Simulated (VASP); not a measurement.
Input of a VASP 6.6.1 run:

INCAR

```
SYSTEM = Na7Sn8N8
  PREC = Accurate
  ENCUT = 520
  EDIFF = 1E-7
  ISMEAR = 1
  SIGMA = 0.15
  LREAL = Auto
  LASPH = .True.
  NELM = 80
  ALGO = Fast
  ISIF = 2
  LWAVE = .False.
  LCHARG = .False.
  GGA = PE
  NBANDS = 118
```

Contents of KPOINTS:

```
regular mesh
0
Gamma
  3 3 2
  0 0 0
```

File POSCAR:

```
Na7Sn8N8
1.0
    3.3727160000      5.8417060000      0.0000000000
   -3.3727160000      5.8417060000      0.0000000000
    0.0000000000      0.0000000000     11.0296280000
Sn Na N
8 7 8
Direct
   -0.0088143613     -0.0023741511     -0.0051409712
    0.0076585453      0.0059068413      0.5082111564
   -0.0093976761      0.4950340638     -0.0094433829
    0.0062845074      0.5049671715      0.5048660753
    0.4916371384     -0.0085529161     -0.0049365219
    0.5085931043      0.0022059671      0.5025073375
    0.4920494263      0.4952109733      0.0098125703
    0.5052961834      0.5034875520      0.5032213235
    0.1906195128      0.1893362740      0.2440232798
    0.3388155617      0.3341712336      0.7467439518
    0.0106475441      0.8284691454      0.2559372809
    0.3411491231      0.8345882386      0.7465401372
    0.8384944438      0.3367981848      0.7459776522
    0.6445316072      0.6407133195      0.2450923096
    0.8379247320      0.8341114848      0.7456495360
    0.3215200534      0.3269910151      0.0820301464
    0.1745997154      0.1716955278      0.6027267647
    0.3197604852      0.8335140891      0.0974447189
    0.1741077190      0.6689127959      0.6039617111
    0.8324707900      0.3281843337      0.0921040129
    0.6719849879      0.1710018040      0.6025132489
    0.8231400379      0.8235850798      0.0829941862
    0.6737370556      0.6695849123      0.6025413550
```

Potentials or basis: VASP PAW PBE potentials, release 64 (Sn_d, Na_pv, N).

The run is started by

```console
$ cat potpaw_PBE.64/Sn_d/POTCAR potpaw_PBE.64/Na_pv/POTCAR potpaw_PBE.64/N/POTCAR > POTCAR
$ mpirun -np 1 vasp_std > vasp.out
```

Task: Predict the band gap on the k mesh.

Result: None (metal or under the smearing width).

Task: What does it give for the largest force?

Result: 0.270 eV/Å.

Stress tensor (GPa, compression positive):
```
-0.03 -0.08  0.07
-0.08  0.20  0.42
 0.07  0.42  0.82
```

The PBE single point behind this (23 atoms in its input) needed 19 min (wall time) on one MPI rank of AMD EPYC 9R45 (Zen 5). The host was shared, so the time is rough.
